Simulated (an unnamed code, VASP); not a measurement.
# Cross-check of AgAs3 between VASP and the unnamed code, part 2 of 2

One calculation is typed for both programs; each brings its own data sets. How far apart do they land? The cell is taken from a series of runs on this material, whose earlier steps may have relaxed, scaled, displaced or heated it; both programs get it as it stands.

VASP 6.6.1 and the unnamed code.

So far: Starting point; VASP: relaxation of cell and atoms, LDA.

The structure was built from a prototype and need not be the compound's stable phase.

### 3. The unnamed code: relaxation of cell and atoms, LDA

Level of this step: the unnamed code beside VASP: Kohn-Sham DFT, plane waves, LDA (unnamed code).

The unnamed code runs on its default PAW (the set named soft_2) files.

The same cell, functional (in two slightly different forms), mesh and smearing now go to the unnamed code, which takes its cutoff from its data sets.

Input file input.yaml:

```yaml
crystal:
  lattice:
    - [-2.7876745, 2.7876745, 2.7876745]
    - [2.7876745, -2.7876745, 2.7876745]
    - [2.7876745, 2.7876745, -2.7876745]
  atoms:
    - { symbol: Ag, position: [0.0, 0.0, 0.0] }
    - { symbol: As, position: [0.5, 0.5, 0.0] }
    - { symbol: As, position: [0.5, 0.0, 0.5] }
    - { symbol: As, position: [0.0, 0.5, 0.5] }
kpoints:
  mp_grid: { grid: [6, 6, 6] }
scf:
  occupations: { method: fermi_dirac, width: 0.05 }
hamiltonian:
  xc: lda
output:
  forces: true
  stress: true
relax:
  f_tol: 0.02
  max_steps: 50
  cell: {}
```

Started as:

```console
$ dft run input.yaml --threads 1 --pin off --max-ram 4096MiB --backend cpu --events-out ev --progress --plain --runs-dir out
```

Numbers of over 12 decimals in the logs are rounded to 6 here.

The log of the run:

```text
Engine: dft, aarch64-unknown-linux-gnu
Pseudopotentials: kind: paw
Pseudopotential: Ag, paw, valence charge 19, recommended cutoff 420 eV (normal), Ag.paw
Pseudopotential: As, paw, valence charge 15, recommended cutoff 420 eV (normal), As.paw
Functional definition: SPW92
  exchange = slater_x
  correlation = pw_c
Crystal: 4 atoms, lattice volume = 86.654 Å³
Basis set: ecut = 420 eV, 1721 PW (Γ)
Bands: 39, of which v1, the nominal top of the filled ones, is band 32 counted from 1 (31 counted from 0)
Symmetry: 48 space group operations
Space group: Im-3m (ITA 229), of the structure as read, at distance tolerance 4.4e-5 Å
k-points: 16 of 216
Non-local potential: Ag, projectors of the file, l = 0: 3, l = 1: 2, l = 2: 2, l = 3: 1
Non-local potential: As, projectors of the file, l = 0: 2, l = 1: 2, l = 2: 3, l = 3: 1
PAW form: soft (Blöchl's): semilocal exchange-correlation on the pseudo side does not see the compensation charge
PAW frozen core: Ag, regenerated for the run's functional, and the local potential with it (the file was generated under x = pbe(κ = 0.804, μ = 0.219515), c = pbe(β = 0.066725))
PAW frozen core: As, regenerated for the run's functional, and the local potential with it (the file was generated under x = pbe(κ = 0.804, μ = 0.219515), c = pbe(β = 0.066725))
PAW one-centre angular grid: Ag, 590 points (default); XC on 64 Gauss nodes
PAW one-centre angular grid: As, 590 points (default); XC on 64 Gauss nodes
Initial density: superposition of atomic densities (neutral atoms: chi_scale 0, normalization atom), corrected by the library's trained network
Initial wavefunctions: pseudopotential atomic-orbital guess
Functional: x = slater, c = lda
SCF iter   1: F=—  HF=-21778.051627 eV  |F-HF|=—  |Δ(HF+E_count)|=         —  Δρ=6.74e-3  dr2=3.27e-2  ethr=1.77e-3  ⟨swp⟩=5.8  Hψ=2128  notcnv=0  defer=4
preconditioner: auto → Kerker (q_TF=auto, 2.594 Å⁻¹)  [metal: Δε(μ)=0.006 eV  Ē_g=8.996 eV  σ=0.050 eV  W_gap=0.03  n_scr=18 (ndim 8)  ℏωp=20.3 eV  f_vac=0.006  D(μ)=3.19/eV (n_scr^D=18)]
SCF iter   2: F=—  HF=-21778.045253 eV  |F-HF|=—  |Δ(HF+E_count)|=   6.37e-3  Δρ=2.98e-3  dr2=5.64e-3  ethr=5.11e-5  ⟨swp⟩=2.1  Hψ=930  notcnv=0  defer=14
SCF iter   3: F=—  HF=-21778.043923 eV  |F-HF|=—  |Δ(HF+E_count)|=   1.33e-3  Δρ=8.92e-4  dr2=4.43e-4  ethr=8.81e-6  ⟨swp⟩=2.0  Hψ=701  notcnv=0  defer=14
SCF iter   4: F=—  HF=-21778.043793 eV  |F-HF|=—  |Δ(HF+E_count)|=   1.29e-4  Δρ=2.05e-4  dr2=3.29e-5  ethr=6.92e-7  ⟨swp⟩=2.1  Hψ=1040  notcnv=0  defer=14
SCF iter   5: F=—  HF=-21778.043768 eV  |F-HF|=—  |Δ(HF+E_count)|=   2.56e-5  Δρ=9.35e-5  dr2=6.83e-6  ethr=5.14e-8  ⟨swp⟩=2.0  Hψ=1052  notcnv=0  defer=14
SCF iter   6: F=—  HF=-21778.043767 eV  |F-HF|=—  |Δ(HF+E_count)|=   1.27e-6  Δρ=1.43e-5  dr2=2.27e-7  ethr=1.07e-8  ⟨swp⟩=2.9  Hψ=1101  notcnv=0  defer=14
SCF iter   7: F=-21778.043766 eV  HF=-21778.043767 eV  |F-HF|=1.36e-8  |Δ(HF+E_count)|=   4.78e-8  Δρ=2.72e-6  dr2=1.42e-8  ethr=1.56e-10  ⟨swp⟩=4.0  Hψ=2164  notcnv=0
SCF 1 converged in 7 iterations: F = -21778.043766 eV  dr2 = 1.42e-8
  greatest PAW one-centre occupation: 1.002 electrons in one spin orbital (limit 2), on the Ag atom at site 0 (counted from 0), in its partial waves of l = 0
relax step   1: F+E_penalty+E_count = -21778.04376649 eV  Δ(F+E_penalty+E_count) = +0.000e0 eV  max|allowed force component| = 7.001e-30 eV/Å  Δτ_max = 0.0000 Å  P = -11.019 GPa  Ω = 86.654 Å³  (7 SCF iters, dr2 threshold 1.00e-7 eV, accepted)
[...]
relax step   2: F+E_penalty+E_count = -21778.55151299 eV  Δ(F+E_penalty+E_count) = -5.077e-1 eV  max|allowed force component| = 1.213e-29 eV/Å  Δτ_max = 0.0000 Å  P = -0.820 GPa  Ω = 74.588 Å³  energy of the carried Pulay correction = +2.291e-3 eV  (7 SCF iters, dr2 threshold 4.00e-7 eV, accepted)
[...]
relax step   3: F+E_penalty+E_count = -21778.55308410 eV  Δ(F+E_penalty+E_count) = -1.571e-3 eV  max|allowed force component| = 3.119e-29 eV/Å  Δτ_max = 0.0000 Å  P = +0.288 GPa  Ω = 73.763 Å³  energy of the carried Pulay correction = +2.461e-3 eV  (5 SCF iters, dr2 threshold 4.00e-7 eV, accepted)
[...]
relax step   4: F+E_penalty+E_count = -21778.55322851 eV  Δ(F+E_penalty+E_count) = -1.444e-4 eV  max|allowed force component| = 1.479e-29 eV/Å  Δτ_max = 0.0000 Å  P = -0.004 GPa  Ω = 73.976 Å³  energy of the carried Pulay correction = +2.417e-3 eV  (4 SCF iters, dr2 threshold 2.07e-7 eV, accepted)
[...]
relax step   5: F+E_penalty+E_count = -21778.55097264 eV  Δ(F+E_penalty+E_count) = +2.256e-3 eV  max|allowed force component| = 3.292e-30 eV/Å  Δτ_max = 0.0000 Å  P = -0.011 GPa  Ω = 73.976 Å³  stress off target by 1.08e-2 GPa  SCF on the basis re-selected at this cell (its energy is not comparable with the rows above)  (7 SCF iters)
basis re-selected at this cell: Δ(F+E_penalty+E_count) = +2.256e-3 eV, ΔP = -0.007 GPa vs the last step (what re-selecting the basis moved, of the pressure what is left beyond the Pulay correction that the steps carried, after the strain that the cell walked since its last selection, with what the two solves' SCF thresholds leave and, on support functions, any second-order correction that the steps lacked; it is no measure of the basis error at this ecutwfc). The dense FFT grid was sized anew with the basis: this SCF ran on 32×32×32 points, the steps before it on 36×36×36, so part of this shift can come from that change (see relax.cell in the input reference). [rest of the remark cut]
SCF converged after 7 iterations
Free energy (F): -21778.550973 eV
Harris-Foulkes:  -21778.550973 eV  (|F-HF|=0.00e0)
Internal energy: -21778.527504 eV  (E = F + TS)
E sigma→0 (E₀):  -21778.539239 eV
Entropy (-TS):   -0.023468 eV (-5.867 meV/atom)
Fermi energy:    13.102740 eV
--- Per-component energies (eV) ---
  E_band       = -905.317979
  E_kinetic    = 839.647287
  E_local      = -6979.321927  (includes V_loc(G=0)·N_el)
  E_nonlocal   = -1910.054248
  E_hartree    = 3675.207144
  E_xc         = -422.823232
  E_vxc        = -476.176105  (∫ρ·V_xc dr)
  E_paw        = -9029.632153  (= ΣΔE_a)
  E_vpaw       = 270.172487  (= ΣTr[D̂ρ^β])
  E_aug_tail   = 0.000303  (compensation charges beyond the density's cutoff)
  E_ewald      = -7958.501176
  E_core_change = 6.950498  (= ΣΔE_core)
  E_smearing   = -0.023468  (= −TS)
  E_closure    = 0.000000  (closes the sum)
  Σ components = -21778.550973   (vs F -21778.550973, Δ=0.00e0)
--- Forces (eV/Å), atoms counted from 1 ---
  atom   1  Ag    -0.00000000     0.00000000    -0.00000000
  atom   2  As     0.00000000    -0.00000000     0.00000000
  atom   3  As     0.00000000     0.00000000    -0.00000000
  atom   4  As     0.00000000    -0.00000000    -0.00000000
  max |Σ_I F_I| component: 2.87e-30 eV/Å
--- Stress (GPa, compression-positive) ---
       -0.010761      -0.000000       0.000000
       -0.000000      -0.010761      -0.000000
       -0.000000       0.000000      -0.010761
  P = ⅓ Tr σ = -0.0108 GPa (-0.108 kbar)
--- Relaxed structure (4 steps of the walk, 4 accepted, 1 SCFs on fresh bases) ---
  F+E_penalty+E_count = -21778.55097264 eV   max|allowed force component| = 3.292e-30 eV/Å   (the final SCF, on the basis selected at the relaxed cell)
  cell:  # Å, volume = 73.9755 Å³
    - [-2.644495, 2.644495, 2.644495]
    - [2.644495, -2.644495, 2.644495]
    - [2.644495, 2.644495, -2.644495]
  atoms:
    - { symbol: Ag, position: [0, 0, 0] }
    - { symbol: As, position: [0.5, 0.5, 0] }
    - { symbol: As, position: [0.5, 0, 0.5] }
    - { symbol: As, position: [0, 0.5, 0.5] }
```

The job ended after 12 s (1 thread of Arm Neoverse V1, shared host; peak memory 0.36 GiB).

In the SCF lines HF is the Harris–Foulkes energy and dr2 the Hartree energy of the density residual, in eV; the loop may stop once dr2 is under the threshold and the program's other checks hold. Hψ counts applications of the Hamiltonian.

### 4. Side by side

Known differences besides the potentials themselves: the two LDA forms differ slightly; the data sets hold 64 valence electrons in the unnamed code (on its default PAW (the set named soft_2) files) and 26 in VASP; the cutoff is 420 eV in the unnamed code and 600 eV in VASP; VASP's log shows a relativistic correction to its local exchange, the unnamed code's none; the unnamed code adds a Pulay correction to the stress that steers its cell, VASP none. Total energies have different zeros and are not compared.

Both answers:

| quantity | unnamed code | VASP | difference |
| --- | --- | --- | --- |
| volume (Å³) | 73.98 | 74.26 | -0.38 % |
| edge a after relaxation, in the typed setting (Å) | 4.580 | 4.586 | -0.13 % |

### 5. Outcome

```yaml
difference_in_volume_relaxation_of_cell_and_atoms_lda: -0.38 %
```

**Reading.** The difference in volume is -0.38 % (relaxation of cell and atoms, LDA), within the 1.2 % picked in this series as the mark of a large difference, as far as the stopping tolerances let one tell. The data sets hold unlike numbers of valence electrons (64 in the unnamed code and 26 in VASP), so part of the differences may come from the potentials. Such differences can come from data sets, numerical settings and the points named under the comparisons, not from the functional's error against experiment.

[Lines on the potential files, build, host, timing and source positions are cut from VASP's logs without a mark.]

[Logs are printed without paths, hosts, clocks, repeated set-up lines and the standing remarks that a program may print on its own settings, such as how far it seeks lower states.]

[Hosts, paths, dates, database ids (printed as entryN), source tags and the programs' standing remarks are cut or masked in the printed files.]

[VASP runs that did not converge can be left out without a line of their own.]
